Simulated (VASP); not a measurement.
## PrHg: magnetic anisotropy

Wanted: the easy axis and the anisotropy energy. The start is a cell from a database of measured crystal structures.

Program: VASP 6.6.1. Level of theory: PBEsol, spin-polarised from a ferromagnetic start (one magnetic atom a cell); plane waves and PAW (Hg, Pr), in the first sound run; inputs show where later runs differ. Results are calculated unless marked as measured.

### 1. Starting point

Symmetry: Pm-3m, No. 221, cubic system. Conventional cell: a = 3.799 Å, b = 3.799 Å, c = 3.799 Å, α = 90.00°, β = 90.00°, γ = 90.00°. Hg has 8 Pr at 3.29 Å nearest. Nearest to Pr lie 8 Hg at 3.29 Å. Farther neighbours are not listed.

### 2. Collinear ground state

The anisotropy comes from spin-orbit coupling, which is added later on top of this collinear state; its density is saved here.

Contents of INCAR:

```
SYSTEM = PrHg
PREC = Accurate
ENCUT = 410
EDIFF = 1E-07
NELM = 150
ISMEAR = 0
SIGMA = 0.1
LREAL = .FALSE.
ALGO = Normal
GGA = PS
NBANDS = 20
ISPIN = 2
MAGMOM = 0 2
LASPH = .TRUE.
LMAXMIX = 6
AMIX = 0.2
BMIX = 1E-04
AMIX_MAG = 0.8
BMIX_MAG = 1E-04
LORBIT = 11
LWAVE = .FALSE.
LCHARG = .TRUE.
KPAR = 4
```

Contents of POSCAR:

```
PrHg
1.0
    3.7990000000      0.0000000000      0.0000000000
    0.0000000000      3.7990000000      0.0000000000
    0.0000000000      0.0000000000      3.7990000000
Hg Pr
1 1
Direct
    0.0000000000      0.0000000000      0.0000000000
    0.5000000000      0.5000000000      0.5000000000
```

Contents of KPOINTS:

```
Automatic mesh
0
Gamma
7 7 7
0 0 0
```

The projector-augmented-wave data sets are Hg and Pr (PBE family, release 64).

Command:

```console
$ mpirun -np 4 vasp_std
```

Log:

```text
[banner, memory and clock lines left out]
running    4 mpi-ranks, on    1 nodes
 distrk:  each k-point on    1 cores,    4 groups
 distr:  one band on    1 cores,    1 groups

 POSCAR found type information on POSCAR HgPr
 POSCAR found :  2 types and       2 ions
|                                                                             |
|               ----> ADVICE to this user running VASP <----                  |
|                                                                             |
|     You enforced a specific xc type in the INCAR file but a different       |
|     [... a line on the potential file left out ...]
|     I HOPE YOU KNOW WHAT YOU ARE DOING!                                     |
|                                                                             |

 LDA part: xc-table for (Slater+PW92), standard interpolation
 POSCAR, INCAR and KPOINTS ok, starting setup
 FFT: planning ... GRIDC
 FFT: planning ... GRID_SOFT
 FFT: planning ... GRID
 WAVECAR not read
 entering main loop
       N       E                     dE             d eps       ncg     rms          rms(c)
DAV:   1     0.194426686775E+03    0.19443E+03   -0.94868E+03  1796   0.196E+03
DAV:   2     0.143624435344E+02   -0.18006E+03   -0.16970E+03  2128   0.335E+02
DAV:   3    -0.772661707117E+01   -0.22089E+02   -0.20328E+02  2604   0.148E+02
DAV:   4    -0.921557954145E+01   -0.14890E+01   -0.14269E+01  3032   0.268E+01
DAV:   5    -0.929352230025E+01   -0.77943E-01   -0.77223E-01  2392   0.450E+00    0.375E+01
DAV:   6    -0.133875012706E+02   -0.40940E+01   -0.11534E+02  2172   0.503E+01    0.469E+01
DAV:   7    -0.743933965162E+01    0.59482E+01   -0.93143E+00  2620   0.520E+01    0.222E+01
DAV:   8    -0.773552717004E+01   -0.29619E+00   -0.19492E+00  2836   0.164E+01    0.177E+01
DAV:   9    -0.748546741945E+01    0.25006E+00   -0.17843E+00  2396   0.983E+00    0.333E+00
DAV:  10    -0.748957103383E+01   -0.41036E-02   -0.13733E-01  2596   0.405E+00    0.308E+00
DAV:  11    -0.749648719401E+01   -0.69162E-02   -0.15925E-02  2920   0.911E-01    0.205E+00
DAV:  12    -0.749369578748E+01    0.27914E-02   -0.71886E-03  2704   0.929E-01    0.130E+00
DAV:  13    -0.749238385221E+01    0.13119E-02   -0.91998E-03  2736   0.687E-01    0.759E-01
DAV:  14    -0.749509527160E+01   -0.27114E-02   -0.52879E-03  2668   0.788E-01    0.372E-01
DAV:  15    -0.749639819066E+01   -0.13029E-02   -0.18639E-03  2696   0.339E-01    0.253E-01
DAV:  16    -0.749570368372E+01    0.69451E-03   -0.28381E-03  2628   0.666E-01    0.467E-01
DAV:  17    -0.749655398538E+01   -0.85030E-03   -0.46150E-04  2548   0.271E-01    0.243E-01
DAV:  18    -0.749666853626E+01   -0.11455E-03   -0.55416E-04  2692   0.265E-01    0.423E-02
DAV:  19    -0.749667223515E+01   -0.36989E-05   -0.16577E-05  2808   0.320E-02    0.365E-02
DAV:  20    -0.749667295107E+01   -0.71592E-06   -0.17923E-06  2584   0.119E-02    0.137E-02
DAV:  21    -0.749667332362E+01   -0.37255E-06   -0.51280E-07  2336   0.802E-03    0.829E-03
DAV:  22    -0.749667334478E+01   -0.21162E-07   -0.16181E-07  1768   0.646E-03
   1 F= -.74966733E+01 E0= -.74574176E+01  d E =-.785115E-01  mag=     2.5860
```

Run time: 29 s. Hardware: 4 MPI ranks of Intel Xeon Platinum 8259CL at 2.50GHz (Skylake/Cascade Lake), shared host; peak memory 0.74 GiB; 1.9 min of CPU time.

Lines that name or quote the potential files are left out of all logs, and their timing lines are given in words.

From OUTCAR (step 2):

```text
ion  position               nearest neighbor table
   1  0.000  0.000  0.000-   2 3.29   2 3.29   2 3.29   2 3.29   2 3.29   2 3.29   2 3.29   2 3.29

  LATTYP: Found a simple cubic cell.
 ALAT       =     3.7990000000

 Subroutine GETGRP returns: Found 48 space group operations
 (whereof 48 operations were pure point group operations)

The static configuration has the point symmetry O_h .

 Found     20 irreducible k-points:

   k-points           NKPTS =     20   k-points in BZ     NKDIM =     20   number of bands    NBANDS=     20

   dimension x,y,z NGX =    28 NGY =   28 NGZ =   28
   dimension x,y,z NGXF=    56 NGYF=   56 NGZF=   56

   ENCUT  =  410.0 eV  30.13 Ry    5.49 a.u.   6.27  6.27  6.27*2*pi/ulx,y,z

   NELECT =      25.0000    total number of electrons

 k-points in reciprocal lattice and weights: Automatic mesh
   0.00000000  0.00000000  0.00000000       0.003
   0.14285714  0.00000000  0.00000000       0.017
   0.28571429  0.00000000  0.00000000       0.017
   0.42857143  0.00000000  0.00000000       0.017
   0.14285714  0.14285714  0.00000000       0.035
   0.28571429  0.14285714  0.00000000       0.070
   0.42857143  0.14285714  0.00000000       0.070
   0.28571429  0.28571429  0.00000000       0.035
   0.42857143  0.28571429  0.00000000       0.070
[...]
0.42857143  0.42857143  0.28571429       0.070
   0.42857143  0.42857143  0.42857143       0.023

 average (electrostatic) potential at core
       1 -38.3475       2 -74.0933

 E-fermi :   5.2500

 spin component 1
 k-point     1 :       0.0000    0.0000    0.0000
  band No.  band energies     occupation
    ...
     10      -1.8436      1.00000
     11       5.2164      0.68249
     12       5.2380      0.56725
     13       5.2380      0.56707
     14       5.2380      0.56707
     15       5.2791      0.33996
     16       5.2791      0.33995
     17       5.6207      0.00000
     18       5.6207      0.00000
     19       5.6207      0.00000
    ...

 k-point     2 :       0.1429    0.0000    0.0000
  band No.  band energies     occupation
    ...
      9      -1.8362      1.00000
     10      -1.7275      1.00000
     11       5.1586      0.90179
     12       5.2226      0.65065
     13       5.2492      0.50417
     14       5.2562      0.46487
     15       5.2562      0.46469
     16       5.2836      0.31741
     17       5.6162      0.00000
     18       5.6384      0.00000
    ...

 k-point     3 :       0.2857    0.0000    0.0000
  band No.  band energies     occupation
    ...
     10      -0.8512      1.00000
     11       4.2604      1.00000
     12       5.1789      0.84255
     13       5.2283      0.62043
     14       5.2366      0.57488
     15       5.3149      0.17917
     16       5.3150      0.17905
     17       5.6061      0.00000
     18       5.6807      0.00000
     19       5.6807      0.00000
    ...

 k-point     4 :       0.4286    0.0000    0.0000
  band No.  band energies     occupation
    ...
     10       0.3624      1.00000
     11       2.6496      1.00000
     12       5.1194      0.96763
     13       5.2293      0.61506
     14       5.2485      0.50827
     15       5.4053      0.01400
     16       5.4054      0.01398
     17       5.5983      0.00000
     18       5.7306      0.00000
     19       5.7306      0.00000
    ...

 k-point     5 :       0.1429    0.1429    0.0000
  band No.  band energies     occupation
    ...
     10      -1.3929      1.00000
     11       5.0915      0.98749
     12       5.2048      0.73841
     13       5.2070      0.72832
     14       5.2452      0.52697
     15       5.2933      0.27018
     16       5.4066      0.01336
     17       5.6302      0.00000
     18       5.6437      0.00000
     19       5.6563      0.00000
    ...

 k-point     6 :       0.2857    0.1429    0.0000
  band No.  band energies     occupation
    ...
     10      -0.6040      1.00000
     11       4.3039      1.00000
     12       5.1910      0.79788
     13       5.1979      0.76904
     14       5.2230      0.64879
     15       5.3598      0.06015
     16       5.4243      0.00686
     17       5.6276      0.00000
     18       5.6988      0.00000
     19       5.7003      0.00000
    ...

  Total       -0.5156672     -0.5156672     -0.5156672      0.0000000     -0.0000000     -0.0000000
  in kB      -15.0685757    -15.0685757    -15.0685757      0.0000000     -0.0000000     -0.0000000
  external PRESSURE =     -15.0685757 kB  Pullay stress =       0.0000000 kB

  energy-cutoff  :      410.00
  volume of cell :       54.83
      direct lattice vectors                 reciprocal lattice vectors
     3.799000000  0.000000000  0.000000000     0.263227165  0.000000000  0.000000000
     0.000000000  3.799000000  0.000000000     0.000000000  0.263227165  0.000000000
     0.000000000  0.000000000  3.799000000     0.000000000  0.000000000  0.263227165

 POSITION                                       TOTAL-FORCE (eV/Angst)
 -----------------------------------------------------------------------------------
      0.00000      0.00000      0.00000         0.000000      0.000000      0.000000
      1.89950      1.89950      1.89950         0.000000      0.000000      0.000000
 -----------------------------------------------------------------------------------
    total drift:                               -0.000000      0.000000      0.000000

  FREE ENERGIE OF THE ION-ELECTRON SYSTEM (eV)
  ---------------------------------------------------
  free  energy   TOTEN  =        -7.4966733448 eV

  energy  without entropy=       -7.4181618519  energy(sigma->0) =       -7.45741760

 total charge
# of ion       s       p       d       f       tot
--------------------------------------------------
    1        0.918   0.434   9.219   0.000  10.570
    2        1.966   5.325   0.475   2.203   9.969
--------------------------------------------------
tot          2.884   5.760   9.693   2.203  20.539

 magnetization (x)
# of ion       s       p       d       f       tot
--------------------------------------------------
    1       -0.012   0.027   0.002   0.000   0.017
    2       -0.012  -0.035   0.104   2.115   2.173
--------------------------------------------------
tot         -0.024  -0.008   0.107   2.115   2.190

[... 6 further parts left out ...]
```

The cell holds one magnetic atom, so no antiferromagnetic order fits into it. The k-mesh is coarse for a metal. Without U or exact exchange the f electrons of Pr come out too delocalised, which can shrink the cell and pin f bands at the Fermi level. The PAW data sets were made with PBE, which is usual practice but a small mismatch for other functionals.

Numbers from this step:

| Property | Result |
| --- | --- |
| electronic cycles | 22 |
| electrons | 25 |
| free energy (TOTEN) | -7.497 eV |
| energy at zero smearing | -7.457 eV |
| Fermi energy | 5.25 eV |
| moment of the cell, from the last line of the log | 2.586 μB |
| labelled metallic, from the levels on this mesh | yes |

Spin moment in the PAW sphere by atom:

| atom | spin moment in the PAW sphere (μB) |
| --- | --- |
| Hg1 | 0.02 |
| Pr2 | 2.17 |

Spin density in the ac plane at fractional y = 0.000, with atoms of Hg within 0.2 Å of it.

Values in units of 1e-2 e/Å³, 14 rows by 14 columns, each cell a mean:
```
0.2 0.1 0.2 0.2 0.1 0.2 0.2 0.2 0.2 0.1 0.1 0.2 0.1 0.1
0.3 0.1 0.0 0.1 0.2 0.3 0.3 0.3 0.3 0.3 0.2 0.1 0.0 0.1
0.3 0.1 0.1 0.3 0.4 0.5 0.5 0.5 0.5 0.5 0.4 0.2 0.1 0.2
0.1 0.1 0.2 0.4 0.6 0.7 0.8 0.9 0.8 0.7 0.6 0.4 0.2 0.1
0.1 0.2 0.3 0.5 0.8 1.0 1.2 1.3 1.2 1.0 0.7 0.5 0.3 0.1
0.2 0.2 0.3 0.6 0.9 1.3 1.7 1.8 1.5 1.2 0.8 0.5 0.3 0.2
0.2 0.2 0.3 0.6 1.0 1.5 1.9 2.1 1.8 1.3 0.9 0.5 0.3 0.2
0.2 0.2 0.3 0.6 0.9 1.3 1.8 1.9 1.7 1.2 0.8 0.5 0.3 0.2
0.1 0.2 0.3 0.5 0.8 1.1 1.3 1.5 1.3 1.0 0.7 0.5 0.3 0.2
0.1 0.1 0.2 0.5 0.6 0.8 0.9 1.0 0.9 0.8 0.6 0.4 0.2 0.1
0.2 0.1 0.1 0.3 0.5 0.5 0.6 0.6 0.6 0.5 0.4 0.3 0.1 0.2
0.4 0.1 0.0 0.1 0.2 0.3 0.3 0.3 0.3 0.3 0.2 0.1 0.0 0.2
0.2 0.1 0.1 0.1 0.1 0.2 0.2 0.2 0.2 0.2 0.1 0.1 0.1 0.1
0.2 0.2 0.4 0.2 0.1 0.1 0.2 0.2 0.2 0.1 0.1 0.3 0.3 0.2
```
Columns run along a (3.8 Å), rows up along c (3.8 Å). Atoms in or near the plane, at fractional coordinates: Hg at (0.00, 0.00).

Valence density in the ac plane at fractional y = 0.000, with atoms of Hg within 0.2 Å of it. It is the smooth field of the valence electrons, not physical close to the nuclei.

Values in e/Å³, 14 rows by 14 columns, each cell a mean:
```
4.6 3.8 2.6 1.1 0.5 0.2 0.1 0.1 0.1 0.2 0.5 1.6 2.9 4.1
3.2 2.7 1.8 0.8 0.3 0.2 0.1 0.1 0.1 0.2 0.4 1.1 2.0 2.9
1.8 1.5 0.9 0.4 0.2 0.1 0.1 0.1 0.1 0.2 0.3 0.6 1.1 1.6
0.6 0.5 0.4 0.2 0.2 0.1 0.1 0.1 0.1 0.1 0.2 0.3 0.4 0.5
0.3 0.2 0.2 0.1 0.1 0.1 0.1 0.1 0.1 0.1 0.1 0.2 0.2 0.2
0.1 0.1 0.1 0.1 0.1 0.1 0.1 0.1 0.1 0.1 0.1 0.1 0.1 0.1
0.1 0.1 0.1 0.1 0.1 0.1 0.1 0.1 0.1 0.1 0.1 0.1 0.1 0.1
0.1 0.1 0.1 0.1 0.1 0.1 0.1 0.1 0.1 0.1 0.1 0.1 0.1 0.1
0.2 0.2 0.2 0.1 0.1 0.1 0.1 0.1 0.1 0.1 0.1 0.1 0.2 0.2
0.5 0.4 0.3 0.2 0.1 0.1 0.1 0.1 0.1 0.1 0.2 0.2 0.3 0.5
1.3 1.1 0.7 0.3 0.2 0.1 0.1 0.1 0.1 0.1 0.2 0.4 0.8 1.1
2.9 2.4 1.6 0.7 0.3 0.2 0.1 0.1 0.1 0.2 0.4 0.9 1.8 2.6
4.3 3.6 2.4 1.1 0.4 0.2 0.1 0.1 0.1 0.2 0.5 1.5 2.7 3.8
5.3 4.3 2.9 1.3 0.5 0.2 0.1 0.1 0.1 0.3 0.6 1.8 3.2 4.6
```
Columns run along a (3.8 Å), rows up along c (3.8 Å). Atoms in or near the plane, at fractional coordinates: Hg at (0.00, 0.00).

(Continued in part 2 of 2.)

[Lines on the potential files, build, host, timing and source positions are cut from VASP's logs without a mark.]

[Logs are printed without paths, hosts, clocks, repeated set-up lines and the standing remarks that a program may print on its own settings, such as how far it seeks lower states.]

[Hosts, paths, dates, database ids (printed as entryN), source tags and the programs' standing remarks are cut or masked in the printed files.]

[Runs that stopped without an error message from VASP are left out.]

[In band tables of VASP the shares of atoms and orbitals are scaled to a sum of 1 inside the atoms' spheres.]
